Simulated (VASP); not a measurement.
# Ta3Ru2 (P4mm) in VASP: single point with PBEsol

Aim: the single point of Ta3Ru2 with PBEsol.

Program: VASP 6.6.1. These are calculated values, not measurements. Logs are shortened: lines on timing, memory, paths and dates and some standing lists are left out, and cuts for length are marked.

## Step 1: The cell of the first run

Symmetry: P4mm, No. 99, tetragonal system. The conventional cell has a = 3.189 Å, b = 3.189 Å, c = 15.486 Å, α = 90.00°, β = 90.00°, γ = 90.00°. Ta (site symmetry 4mm) has 4 Ru at 2.78 Å and 10 Ta at 2.79 to 3.19 Å within 3.7 Å. Ta (site symmetry 4mm) has 10 Ta at 2.70 to 3.19 Å and 4 Ru at 2.78 Å within 3.6 Å. Ta (site symmetry 4mm) has 8 Ru at 2.71 to 2.72 Å and 6 Ta at 3.05 to 3.19 Å within 3.6 Å. Ta (site symmetry 4mm) has 8 Ru at 2.72 Å and 6 Ta at 3.05 to 3.19 Å within 3.6 Å. Within 3.6 Å of Ta (site symmetry 4mm) lie 8 Ru at 2.71 to 2.72 Å and 6 Ta at 3.05 to 3.19 Å. Ta (site symmetry 4mm) has 12 Ta at 2.70 to 3.19 Å and 2 Ru at 3.11 to 3.26 Å within 3.6 Å. Within 3.6 Å of Ru (site symmetry 4mm) lie 9 Ta at 2.71 to 3.11 Å and 5 Ru at 3.03 to 3.19 Å. Ru (site symmetry 4mm) has 8 Ta at 2.72 Å and 6 Ru at 3.03 to 3.19 Å within 3.6 Å.

## Step 2: Single point, PBEsol (the distance across one plane changed)

Contents of INCAR:

```
ALGO = Normal
EDIFF = 1E-6
ENCUT = 500
GGA = PS
GGA_COMPAT = F
ISIF = 2
ISMEAR = 0
LASPH = T
LCHARG = F
LREAL = F
LWAVE = F
NBANDS = 72
NELM = 120
PREC = Accurate
SIGMA = 0.15
```

Contents of KPOINTS:

```
k-points
0
Gamma
  12 12 3
```

Contents of POSCAR:

```
Ta3Ru2
1.0
   -3.1889496264      0.0000000000      0.0000000000
    0.0000000000     -3.1889496264      0.0000000000
    0.0000000000      0.0000000000     15.4859032188
Ta Ru
6 4
Direct
    1.0000000000      0.0000000000      0.8509698115
    1.0000000000      0.0000000000      0.0529013004
    1.0000000000      1.0000000000      0.2547967653
    1.0000000000      1.0000000000      0.4519355560
    1.0000000000      1.0000000000      0.6490743467
    0.5000000000      0.5000000000      0.9567786703
    0.5000000000      0.5000000000      0.1578833998
    0.5000000000      0.5000000000      0.3535839895
    0.5000000000      0.5000000000      0.5502871224
    0.5000000000      0.5000000000      0.7459877121
```

Potentials or basis: VASP PAW PBE potentials, release 64 (Ta_pv, Ru_pv).

Run with:

```console
$ cat potpaw_PBE.64/Ta_pv/POTCAR potpaw_PBE.64/Ru_pv/POTCAR > POTCAR
$ mpirun -np 1 vasp_std > vasp.out
```

OUTCAR:

```text
EDIFF = 1E-6
   ENCUT = 500
   GGA = PS
   ISIF = 2
   ISMEAR = 0
   LASPH = T
   LREAL = F
   NELM = 120
   PREC = Accurate

 ion  position               nearest neighbor table
   1  0.000  0.000  0.851-  10 2.78  10 2.78  10 2.78  10 2.78   6 2.79   6 2.79   6 2.79   6 2.79
                             5 3.13   2 3.13
   2  0.000  0.000  0.053-   6 2.70   6 2.70   6 2.70   6 2.70   7 2.78   7 2.78   7 2.78   7 2.78
                             3 3.13   1 3.13
   3  0.000  0.000  0.255-   7 2.71   7 2.71   7 2.71   7 2.71   8 2.72   8 2.72   8 2.72   8 2.72
                             4 3.05   2 3.13
   4  0.000  0.000  0.452-   9 2.72   9 2.72   9 2.72   9 2.72   8 2.72   8 2.72   8 2.72   8 2.72
                             5 3.05   3 3.05
   5  0.000  0.000  0.649-  10 2.71  10 2.71  10 2.71  10 2.71   9 2.72   9 2.72   9 2.72   9 2.72
                             4 3.05   1 3.13
   6  0.500  0.500  0.957-   2 2.70   2 2.70   2 2.70   2 2.70   1 2.79   1 2.79   1 2.79   1 2.79
                             7 3.11  10 3.26
   7  0.500  0.500  0.158-   3 2.71   3 2.71   3 2.71   3 2.71   2 2.78   2 2.78   2 2.78   2 2.78
                             8 3.03   6 3.11
   8  0.500  0.500  0.354-   4 2.72   4 2.72   4 2.72   4 2.72   3 2.72   3 2.72   3 2.72   3 2.72
                             7 3.03   9 3.05
   9  0.500  0.500  0.550-   4 2.72   4 2.72   4 2.72   4 2.72   5 2.72   5 2.72   5 2.72   5 2.72
                            10 3.03   8 3.05
  10  0.500  0.500  0.746-   5 2.71   5 2.71   5 2.71   5 2.71   1 2.78   1 2.78   1 2.78   1 2.78
                             9 3.03   6 3.26

  LATTYP: Found a simple tetragonal cell.
 ALAT       =     3.1889496264
 C/A-ratio  =     4.8561140918

  Lattice vectors:

 A1 = (  -3.1889496264,   0.0000000000,   0.0000000000)
 A2 = (   0.0000000000,  -3.1889496264,   0.0000000000)
 A3 = (   0.0000000000,   0.0000000000,  15.4859032188)

Analysis of symmetry for initial positions (statically):
=====================================================================
 Subroutine PRICEL returns:
 Original cell was already a primitive cell.

 Routine SETGRP: Setting up the symmetry group for a
 simple tetragonal supercell.

 Subroutine GETGRP returns: Found  8 space group operations
 (whereof  8 operations were pure point group operations)
 out of a pool of 16 trial point group operations.

The static configuration has the point symmetry C_4v.

Analysis of symmetry for dynamics (positions and initial velocities):
=====================================================================
 Subroutine PRICEL returns:
 Original cell was already a primitive cell.

 Routine SETGRP: Setting up the symmetry group for a
 simple tetragonal supercell.
[... 134 lines left out ...]
   EMIN   =  10.00;   EMAX   =-10.00  energy-range for DOS
   EFERMI =   0.00;   METHOD = LEGACY
   ISMEAR =     0;   SIGMA  =   0.15  broadening in eV -4-tet -1-fermi 0-gaus
   EFERMI_NEDOS =   21; number of points for ismear=-14 and -15
   IALGO  =     38    algorithm
   IMIX   =      4    mixing-type and parameters
     AMIX     =   0.40;   BMIX     =  1.00
     AMIX_MAG =   1.60;   BMIX_MAG =  1.00
  volume/ion in A,a.u.               =      15.75       106.27
  Fermi-wavevector in a.u.,A,eV,Ry     =   1.503549  2.841295 30.758127  2.260659
  Thomas-Fermi vector in A             =   2.614644
   LORBIT       =      0    0 simple, 1 ext, 2 COOP (PROOUT), +10 PAW based schemes
   GGA     = PS    functional components
   LHFCALC =     F    Hartree Fock is set to
   AEXX    =    0.0000 exact exchange contribution
   IVDW    =     0    specifies the selected vdW correction
   LEPSILON=     F    determine dielectric tensor
   LRPA    =     F    only Hartree local field effects (RPA)
 non-spin polarized calculation
 Gauss-broadening in eV      SIGMA  =   0.15
  energy-cutoff  :      500.00
  volume of cell :      157.48
 maximum number of plane-waves:      4048
 NGX is ok and might be reduce to    24
   NGX = 11   NGY = 11   NGZ = 57

 number of electron     121.9999974 magnetization

 Free energy of the ion-electron system (eV)
  ---------------------------------------------------
  ext. energy  EPLUGINS =         0.00000000
  ---------------------------------------------------
  free energy    TOTEN  =      -118.50592824 eV

  energy without entropy =     -118.39822042  energy(sigma->0) =     -118.45207433

 E-fermi :   8.8585     XC(G=0): -13.4215

 val. band max:        8.8554247247   @ k =   0.0833   0.0833   0.0000
 cond. band min:       8.8628620142   @ k =   0.5000   0.5000   0.3333
 fundamental gap:      0.0074372896
 Fermi energy:         8.8584963856

 k-point     1 :       0.0000    0.0000    0.0000
  band No.  band energies     occupation
      1     -34.3691      2.00000
      2     -34.2968      2.00000
      3     -34.2890      2.00000
      4     -34.2890      2.00000
      5     -34.2750      2.00000
      6     -34.2750      2.00000
[... 1789 lines left out ...]
     71      11.1119      0.00000
     72      11.9847      0.00000

 [... further k-points ...]

------------------------ aborting loop because EDIFF is reached ----------------------------------------

  FORCE on cell =-STRESS in cart. coord.  units (eV):
  Direction    XX          YY          ZZ          XY          YZ          ZX
  --------------------------------------------------------------------------------------
  -------------------------------------------------------------------------------------
  Total        2.0351160      2.0351160      3.9457179      0.0000000     -0.0000000      0.0000000
  in kB       20.7046500     20.7046500     40.1425309      0.0000000     -0.0000000      0.0000000
  external PRESSURE =      27.1839436 kB  Pullay stress =       0.0000000 kB

 VOLUME and BASIS-vectors are now :
 -----------------------------------------------------------------------------
  energy-cutoff  :      500.00
  volume of cell :      157.48
      direct lattice vectors                 reciprocal lattice vectors
    -3.188949626  0.000000000  0.000000000    -0.313582877  0.000000000  0.000000000
     0.000000000 -3.188949626  0.000000000     0.000000000 -0.313582877  0.000000000
     0.000000000  0.000000000 15.485903219     0.000000000  0.000000000  0.064574858

 POSITION                                       TOTAL-FORCE (eV/Angst)
 -----------------------------------------------------------------------------------
      0.00000      0.00000     13.17804        -0.000000     -0.000000     -0.247998
      0.00000      0.00000      0.81922        -0.000000     -0.000000      1.261972
      0.00000      0.00000      3.94576        -0.000000     -0.000000     -0.055060
      0.00000      0.00000      6.99863        -0.000000     -0.000000     -0.033926
      0.00000      0.00000     10.05150        -0.000000     -0.000000      0.047839
     -1.59447     -1.59447     14.81658        -0.000000      0.000000     -1.456442
     -1.59447     -1.59447      2.44497        -0.000000     -0.000000      0.418488
     -1.59447     -1.59447      5.47557        -0.000000     -0.000000      0.055874
     -1.59447     -1.59447      8.52169         0.000000      0.000000      0.030141
     -1.59447     -1.59447     11.55229        -0.000000      0.000000     -0.020887
 -----------------------------------------------------------------------------------
    total drift:                               -0.000000      0.000000     -0.000475

  FREE ENERGIE OF THE ION-ELECTRON SYSTEM (eV)
  ---------------------------------------------------
  free  energy   TOTEN  =      -118.5059282372 eV

  energy  without entropy=     -118.3982204153  energy(sigma->0) =     -118.45207433
```

stdout:

```text
POSCAR found type information on POSCAR TaRu
 POSCAR found :  2 types and      10 ions
 scaLAPACK will be used
 -----------------------------------------------------------------------------
|                                                                             |
|                                                                             |
|     You enforced a specific xc type in the INCAR file but a different       |
|     I HOPE YOU KNOW WHAT YOU ARE DOING!                                     |
|                                                                             |
 -----------------------------------------------------------------------------

 LDA part: xc-table for (Slater+PW92), standard interpolation
 POSCAR, INCAR and KPOINTS ok, starting setup
 FFT: planning ... GRIDC
 FFT: planning ... GRID_SOFT
 FFT: planning ... GRID
 WAVECAR not read
 entering main loop
```

Wall time 16 min (1 thread of Intel Xeon Platinum 8259CL at 2.50GHz (Skylake/Cascade Lake), shared host); peak memory 0.53 GiB.

What came out:

* Free energy: -118.5059 eV
* Pressure: 2.7 GPa
* Largest force: 1.456 eV/Å
* Band gap on the k mesh: zero (bands 61 and 62 overlap by 0.57 eV)

Forces on the atoms (eV/Å):
```
Ta   0.000  0.000 -0.248
Ta   0.000  0.000  1.262
Ta   0.000  0.000 -0.055
Ta   0.000  0.000 -0.034
Ta   0.000  0.000  0.048
Ta   0.000  0.000 -1.456
Ru   0.000  0.000  0.418
Ru   0.000  0.000  0.056
Ru   0.000  0.000  0.030
Ru   0.000  0.000 -0.021
```

Stress tensor (GPa, compression positive):
```
2.07 0.00 0.00
0.00 2.07 0.00
0.00 0.00 4.01
```

Caveat: the cell differs from its parent crystal (the distance across one plane changed); the PAW data sets were made with another functional, which shifts forces and pressure a little; spin-orbit coupling is left out, which moves the levels of the heavy elements.
